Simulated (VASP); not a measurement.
# NaCl (Fm-3m) in VASP: further runs

The runs below take NaCl through single point, relaxation of cell and atoms, with PBEsol.

Everything below comes from runs of VASP 6.6.1. Logs are shortened: lines on timing, memory, paths and dates and some standing lists are left out, and cuts for length are marked.

## Step 1: The cell of the first run

It takes space group Fm-3m (No. 225, cubic). The conventional cell has a = 5.602 Å, b = 5.602 Å, c = 5.602 Å, α = 90.00°, β = 90.00°, γ = 90.00°. Around Na (site symmetry m-3m) lie 6 Cl at 2.80 Å. Cl (site symmetry m-3m) is surrounded by 6 Na at 2.80 Å.

## Step 2: Single point, PBEsol (cell and atoms relaxed tightly for phonons)

Contents of INCAR:

```
PREC     = Accurate       # precision mode
ENCUT    = 520            # plane-wave cutoff, eV
EDIFF    = 1E-6           # SCF threshold, eV
ISMEAR   = 0              # smearing method
SIGMA    = 0.01           # smearing width, eV
LREAL    = False          # projectors in reciprocal space
LASPH    = True           # aspherical terms in the spheres
NELM     = 80             # most SCF steps
ALGO     = Normal         # electronic algorithm
ISIF     = 2              # what is computed and relaxed
LWAVE    = False          # write WAVECAR
LCHARG   = True           # write CHGCAR
GGA      = PS             # functional
LELF     = True           # ELF
LVHAR    = True         
NBANDS   = 14             # bands
```

Contents of KPOINTS:

```
Automatic mesh
0
Gamma
  8 8 8
```

Contents of POSCAR:

```
NaCl
1.0
   -2.8009754451      0.0000000000      2.8009754451
    0.0000000000      2.8009754451      2.8009754451
   -2.8009754451      2.8009754451      0.0000000000
Na Cl
1 1
Direct
    0.0000000000      0.0000000000      0.0000000000
    0.5000000000      0.5000000000      0.5000000000
```

Potentials or basis: VASP PAW PBE potentials, release 64 (Na_pv, Cl).

Command:

```
$ cat potpaw_PBE.64/Na_pv/POTCAR potpaw_PBE.64/Cl/POTCAR > POTCAR
$ mpirun -np 1 vasp_std > vasp.out
```

OUTCAR:

```text
PREC = Accurate
   ENCUT = 520
   EDIFF = 1E-6
   ISMEAR = 0
   LREAL = False
   LASPH = True
   NELM = 80
   ISIF = 2
   GGA = PS

 ion  position               nearest neighbor table
   1  0.000  0.000  0.000-
   2  0.500  0.500  0.500-

  LATTYP: Found a face centered cubic cell.
 ALAT       =     5.6019508902

  Lattice vectors:

 A1 = (  -2.8009754451,   0.0000000000,   2.8009754451)
 A2 = (   0.0000000000,   2.8009754451,   2.8009754451)
 A3 = (  -2.8009754451,   2.8009754451,   0.0000000000)

Analysis of symmetry for initial positions (statically):
=====================================================================
 Subroutine PRICEL returns:
 Original cell was already a primitive cell.

 Routine SETGRP: Setting up the symmetry group for a
 face centered cubic supercell.

 Subroutine GETGRP returns: Found 48 space group operations
 (whereof 48 operations were pure point group operations)
 out of a pool of 48 trial point group operations.

The static configuration has the point symmetry O_h .

Analysis of symmetry for dynamics (positions and initial velocities):
=====================================================================
 Subroutine PRICEL returns:
 Original cell was already a primitive cell.

 Routine SETGRP: Setting up the symmetry group for a
 face centered cubic supercell.

 Subroutine GETGRP returns: Found 48 space group operations
 (whereof 48 operations were pure point group operations)
 out of a pool of 48 trial point group operations.

The dynamic configuration has the point symmetry O_h .

 Subroutine INISYM returns: Found 48 space group operations
 (whereof 48 operations are pure point group operations),
 and found     1 'primitive' translations

----------------------------------------------------------------------------------------

                                     Primitive cell

  volume of cell :      43.9499

  direct lattice vectors                    reciprocal lattice vectors
    -2.800975445  0.000000000  2.800975445    -0.178509241 -0.178509241  0.178509241
     0.000000000  2.800975445  2.800975445     0.178509241  0.178509241  0.178509241
    -2.800975445  2.800975445  0.000000000    -0.178509241  0.178509241 -0.178509241

  length of vectors
     3.961177462  3.961177462  3.961177462     0.309187075  0.309187075  0.309187075

  position of ions in fractional coordinates (direct lattice)
     0.000000000  0.000000000  0.000000000
     0.500000000  0.500000000  0.500000000

  ion indices of the primitive-cell ions
   primitive index   ion index
                 1           1
                 2           2

----------------------------------------------------------------------------------------

 KPOINTS: Automatic mesh

Automatic generation of k-mesh.
 Grid dimensions read from file:
 generate k-points for:    8    8    8

 Generating k-lattice:

  Cartesian coordinates                     Fractional coordinates (reciprocal lattice)
    -0.022313655 -0.022313655  0.022313655     0.125000000  0.000000000  0.000000000
     0.022313655  0.022313655  0.022313655     0.000000000  0.125000000  0.000000000
    -0.022313655  0.022313655 -0.022313655     0.000000000  0.000000000  0.125000000

  Length of vectors
     0.038648384  0.038648384  0.038648384

  Shift w.r.t. Gamma in fractional coordinates (k-lattice)
     0.000000000  0.000000000  0.000000000

 Subroutine IBZKPT returns following result:
 ===========================================

 Found     29 irreducible k-points:

 Following reciprocal coordinates:
            Coordinates               Weight
  0.000000  0.000000  0.000000      1.000000
  0.125000  0.000000  0.000000      8.000000
  0.250000  0.000000  0.000000      8.000000
  0.375000  0.000000  0.000000      8.000000
  0.500000  0.000000  0.000000      4.000000
  0.125000  0.125000  0.000000      6.000000
[... 16 lines left out ...]
  0.500000  0.250000  0.125000     48.000000
 -0.375000  0.250000  0.125000     24.000000
 [... further k-points ...]
   k-points           NKPTS =     29   k-points in BZ     NKDIM =     29   number of bands    NBANDS=     14
   number of dos      NEDOS =    301   number of ions     NIONS =      2
   total plane-waves  NPLWV =  27000
   dimension x,y,z NGX =    30 NGY =   30 NGZ =   30
   dimension x,y,z NGXF=    60 NGYF=   60 NGZF=   60
   ions per type =               1   1
   NGX,Y,Z   is equivalent  to a cutoff of  12.59, 12.59, 12.59 a.u.
   NGXF,Y,Z  is equivalent  to a cutoff of  25.18, 25.18, 25.18 a.u.
 SYSTEM =  unknown system
   PREC   = accura    normal or accurate (medium, high low for compatibility)
   ISTART =      0    job   : 0-new  1-cont  2-samecut
   ICHARG =      2    charge: 1-file 2-atom 10-const
   ISPIN  =      1    spin polarized calculation?
   LNONCOLLINEAR =      F non collinear calculations
   LSORBIT =      F    spin-orbit coupling
   LASPH  =      T    aspherical Exc in radial PAW
   ENCUT  =  520.0 eV  38.22 Ry    6.18 a.u.   7.37  7.37  7.37*2*pi/ulx,y,z
   NELM   =     80;   NELMIN=  2; NELMDL= -5     # of ELM steps
   EDIFF  = 0.1E-05   stopping-criterion for ELM
   LREAL  =      F    real-space projection
   EDIFFG = 0.1E-04   stopping-criterion for IOM
   NSW    =      0    number of steps for IOM
   IBRION =     -1    ionic relax: 0-MD 1-quasi-New 2-CG
   NFREE  =      0    steps in history (QN), initial steepest desc. (CG)
   ISIF   =      2    stress and relaxation
   ISYM   =      2    0-nonsym 1-usesym 2-fastsym
   POTIM  = 0.5000    time-step for ionic-motion
   TEBEG  =    0.0;   TEEND  =   0.0 temperature during run
   PSTRESS=    0.0 pullay stress
   NELECT =      14.0000    total number of electrons
   NUPDOWN=      -1.0000    fix difference up-down
   EMIN   =  10.00;   EMAX   =-10.00  energy-range for DOS
   EFERMI =   0.00;   METHOD = LEGACY
   ISMEAR =     0;   SIGMA  =   0.01  broadening in eV -4-tet -1-fermi 0-gaus
   EFERMI_NEDOS =   21; number of points for ismear=-14 and -15
   IALGO  =     38    algorithm
   IMIX   =      4    mixing-type and parameters
     AMIX     =   0.40;   BMIX     =  1.00
     AMIX_MAG =   1.60;   BMIX_MAG =  1.00
  volume/ion in A,a.u.               =      21.97       148.29
  Fermi-wavevector in a.u.,A,eV,Ry     =   1.118059  2.112826 17.008056  1.250057
  Thomas-Fermi vector in A             =   2.254687
   LORBIT       =      0    0 simple, 1 ext, 2 COOP (PROOUT), +10 PAW based schemes
   GGA     = PS    functional components
   LHFCALC =     F    Hartree Fock is set to
   AEXX    =    0.0000 exact exchange contribution
   IVDW    =     0    specifies the selected vdW correction
   LEPSILON=     F    determine dielectric tensor
   LRPA    =     F    only Hartree local field effects (RPA)
 non-spin polarized calculation
 Gauss-broadening in eV      SIGMA  =   0.01
  energy-cutoff  :      520.00
  volume of cell :       43.95
 maximum number of plane-waves:      1243
 NGX is ok and might be reduce to    30
   NGX = 15   NGY = 15   NGZ = 15

 number of electron      14.0000004 magnetization

 Free energy of the ion-electron system (eV)
  ---------------------------------------------------
  ext. energy  EPLUGINS =         0.00000000
  ---------------------------------------------------
  free energy    TOTEN  =        -6.99828125 eV

  energy without entropy =       -6.99828125  energy(sigma->0) =       -6.99828125

 E-fermi :  -0.5596     XC(G=0):  -8.4233

 val. band max:       -0.6666332023   @ k =   0.0000   0.0000   0.0000
 cond. band min:       4.3400755243   @ k =   0.0000   0.0000   0.0000
 fundamental gap:      5.0067087266
 Fermi energy:        -0.5595841822

 k-point     1 :       0.0000    0.0000    0.0000
  band No.  band energies     occupation
      1     -21.2804      2.00000
      2     -21.2804      2.00000
      3     -21.2804      2.00000
      4     -13.3580      2.00000
      5      -0.6666      2.00000
      6      -0.6666      2.00000
      7      -0.6666      2.00000
      8       4.3401      0.00000
      9      10.3502      0.00000
     10      10.3502      0.00000
     11      10.3502      0.00000
     12      12.5977      0.00000
     13      12.5977      0.00000
     14      14.0042      0.00000

 k-point     2 :       0.1250    0.0000    0.0000
  band No.  band energies     occupation
      1     -21.2854      2.00000
      2     -21.2807      2.00000
      3     -21.2807      2.00000
      4     -13.3069      2.00000
      5      -1.0602      2.00000
      6      -0.7101      2.00000
      7      -0.7101      2.00000
      8       4.8529      0.00000
      9       9.7845      0.00000
     10      10.5493      0.00000
     11      10.5493      0.00000
     12      12.3324      0.00000
     13      12.3324      0.00000
     14      14.9842      0.00000

 k-point     3 :       0.2500    0.0000    0.0000
  band No.  band energies     occupation
      1     -21.2974      2.00000
      2     -21.2816      2.00000
      3     -21.2816      2.00000
      4     -13.1798      2.00000
      5      -1.8301      2.00000
      6      -0.8115      2.00000
      7      -0.8115      2.00000
      8       5.8309      0.00000
      9       9.2368      0.00000
     10      10.6588      0.00000
     11      10.6588      0.00000
     12      12.5415      0.00000
     13      12.5415      0.00000
     14      14.9585      0.00000
[... 324 lines left out ...]
 k-point    23 :       0.5000    0.2500    0.1250
  band No.  band energies     occupation
      1     -21.3049      2.00000
      2     -21.2891      2.00000
      3     -21.2844      2.00000
      4     -12.9981      2.00000
      5      -2.2915      2.00000
      6      -1.3955      2.00000
      7      -1.0475      2.00000
      8       7.4093      0.00000
      9       8.8295      0.00000
     10       9.2081      0.00000
     11      11.2192      0.00000
     12      13.0368      0.00000
     13      15.4193      0.00000
     14      15.9394      0.00000

 k-point    24 :      -0.3750    0.2500    0.1250
  band No.  band energies     occupation
      1     -21.3074      2.00000
      2     -21.2896      2.00000
      3     -21.2853      2.00000
      4     -12.9563      2.00000
      5      -2.4142      2.00000
      6      -1.4785      2.00000
      7      -1.1035      2.00000
      8       7.5305      0.00000
      9       8.8749      0.00000
     10       9.5115      0.00000
     11      11.0310      0.00000
     12      13.6604      0.00000
     13      14.9759      0.00000
     14      16.0563      0.00000

 [... further k-points ...]
[... 5 lines left out ...]
  --------------------------------------------------------------------------------------
  -------------------------------------------------------------------------------------
  Total        0.0060478      0.0060478      0.0060478     -0.0000000      0.0000000     -0.0000000
  in kB        0.2204720      0.2204720      0.2204720     -0.0000000      0.0000000     -0.0000000
  external PRESSURE =       0.2204720 kB  Pullay stress =       0.0000000 kB

 VOLUME and BASIS-vectors are now :
 -----------------------------------------------------------------------------
  energy-cutoff  :      520.00
  volume of cell :       43.95
      direct lattice vectors                 reciprocal lattice vectors
    -2.800975445  0.000000000  2.800975445    -0.178509241 -0.178509241  0.178509241
     0.000000000  2.800975445  2.800975445     0.178509241  0.178509241  0.178509241
    -2.800975445  2.800975445  0.000000000    -0.178509241  0.178509241 -0.178509241

 POSITION                                       TOTAL-FORCE (eV/Angst)
 -----------------------------------------------------------------------------------
      0.00000      0.00000      0.00000         0.000000     -0.000000     -0.000000
     -2.80098      2.80098      2.80098        -0.000000      0.000000      0.000000
 -----------------------------------------------------------------------------------
    total drift:                               -0.000000     -0.000000      0.000000

  FREE ENERGIE OF THE ION-ELECTRON SYSTEM (eV)
  ---------------------------------------------------
  free  energy   TOTEN  =        -6.9982812502 eV

  energy  without entropy=       -6.9982812502  energy(sigma->0) =       -6.99828125
```

Run time: 10 s. Hardware: 1 thread of AMD EPYC 9R45 (Zen 5), shared host; peak memory 0.13 GiB.

Results:

* Free energy: -6.9983 eV
* Pressure: 0.0 GPa
* Band gap on the k mesh: 5.01 eV, direct

Caveat: the PAW data sets were made with another functional, which shifts forces and pressure a little.

## Step 3: Relaxation of cell and atoms, PBEsol (cell and atoms relaxed tightly for phonons)

Contents of INCAR:

```
PREC = Accurate
ENCUT = 600
EDIFF = 1E-6
ISMEAR = 0
SIGMA = 0.01
LREAL = False
LASPH = True
NELM = 100
ALGO = Normal
ISIF = 3
LWAVE = False
LCHARG = False
GGA = PS
IBRION = 2
NSW = 80
EDIFFG = -0.001
```

KPOINTS is that of step 2.

POSCAR is that of step 2.

Potentials or basis: VASP PAW PBE potentials, release 64 (Na_pv, Cl).

Command:

```
$ cat potpaw_PBE.64/Na_pv/POTCAR potpaw_PBE.64/Cl/POTCAR > POTCAR
$ mpirun -np 1 vasp_std > vasp.out
```

Run time: 14 s. Hardware: 1 thread of AMD EPYC 9R45 (Zen 5), shared host; peak memory 0.15 GiB.

It converged, with:

```
Free energy                            : -6.9986 eV
Relaxed volume                         : 22.01 Å³/atom
Relaxed cell                           : a = 3.963 Å, b = 3.963 Å, c = 3.963 Å, α = 60.00°, β = 60.00°, γ = 60.00°
Space group after relaxing (to 0.05 Å) : Fm-3m (No. 225)
Energy gained by relaxing              : 0.0 meV/atom
Ionic steps                            : 3
Pressure after relaxing                : 0.0 GPa
Band gap on the k mesh                 : 5.00 eV, direct
```

Final structure:
```cif
data_structure
_symmetry_space_group_name_H-M 'P 1'
_symmetry_Int_Tables_number 1
_cell_length_a 3.9631
_cell_length_b 3.9631
_cell_length_c 3.9631
_cell_angle_alpha 60.000
_cell_angle_beta 60.000
_cell_angle_gamma 60.000
_cell_volume 44.02
loop_
_atom_site_label
_atom_site_type_symbol
_atom_site_fract_x
_atom_site_fract_y
_atom_site_fract_z
_atom_site_occupancy
Na1 Na 0.00000 0.00000 0.00000 1
Cl1 Cl 0.50000 0.50000 0.50000 1
```

Levels at points of the mesh, in eV from the valence-band top:
| k point | band 5 | band 6 | band 7 | band 8 | band 9 | band 10 |
| --- | --- | --- | --- | --- | --- | --- |
| (0.00, 0.00, 0.00) | 0.00 | 0.00 | 0.00 | 5.00 | 11.02 | 11.02 |
| (0.50, 0.00, 0.00) | -2.03 | -0.28 | -0.28 | 7.11 | 10.65 | 10.91 |
| (0.50, 0.50, 0.00) | -1.75 | -0.63 | -0.63 | 7.49 | 7.87 | 11.26 |

Caveat: the PAW data sets were made with another functional, which shifts forces and pressure a little.
